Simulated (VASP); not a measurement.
Wanted: the native input for a VASP 6.6.1 run.

```yaml
Task: single point
Functional: PBEsol
Potentials_or_basis: VASP PAW PBE potentials, release 64 (Tl_d, C, O)
Cutoff: 520 eV
k_mesh: 9 × 9 × 1
Occupations: gaussian, width 0.1 eV
Spin: no spin polarisation
Dipole_correction: yes
Further_INCAR_settings: ALGO = Fast; EDIFF = 1e-06; NBANDS = 32
```

The structure of Tl3CO lies in POSCAR:

```
Tl3CO
1.0
    3.3348130718      0.0000000000      0.0000000000
   -1.1116043573      3.1440919161      0.0000000000
    0.0000000000      0.0000000000     25.5957269424
Tl C O
3 1 1
Direct
    0.5000000000      0.5000000000      0.3320866807
    0.0000000000      0.0000000000      0.4385808023
    0.5000000000      0.5000000000      0.5458400236
    0.5000000000      1.0000000000      0.6625782011
    0.5000000000      1.0000000000      0.7069895044
```

One way to write it, as run:

INCAR

```
SYSTEM = Tl3CO
  PREC = Accurate
  ENCUT = 520
  EDIFF = 1E-6
  ISMEAR = 0
  SIGMA = 0.1
  LREAL = .FALSE.
  LASPH = .TRUE.
  NELM = 100
  ALGO = Fast
  ISIF = 2
  LWAVE = .FALSE.
  LCHARG = .FALSE.
  LDIPOL = .TRUE.
  IDIPOL = 3
  DIPOL = 0.5 0.5 0.537
  GGA = PS
  NBANDS = 32
```

KPOINTS

```
Automatic mesh
0
G
  9 9 1
  0 0 0
```

Potentials or basis: VASP PAW PBE potentials, release 64 (Tl_d, C, O).

The run is started by

```sh
$ cat potpaw_PBE.64/Tl_d/POTCAR potpaw_PBE.64/C/POTCAR potpaw_PBE.64/O/POTCAR > POTCAR
$ mpirun -np 1 vasp_std > vasp.out
```

Results of the run:

| Property | Result |
| --- | --- |
| Largest force | 1.010 eV/Å |
| Band gap on the k mesh | none (metal or under the smearing width) |

Caveat: the standard files for N, O and F lose accuracy on very short bonds; the PAW data sets were made with another functional, which shifts forces and pressure a little; an odd number of electrons without spin polarisation forces a metal; a magnetic or distorted state may lie lower.

Wall time 9.1 min on 1 thread of Intel(R) Xeon(R) Platinum 8259CL CPU @ 2.50GHz (Skylake/Cascade Lake) (shared host), peak memory 0.6 GiB.
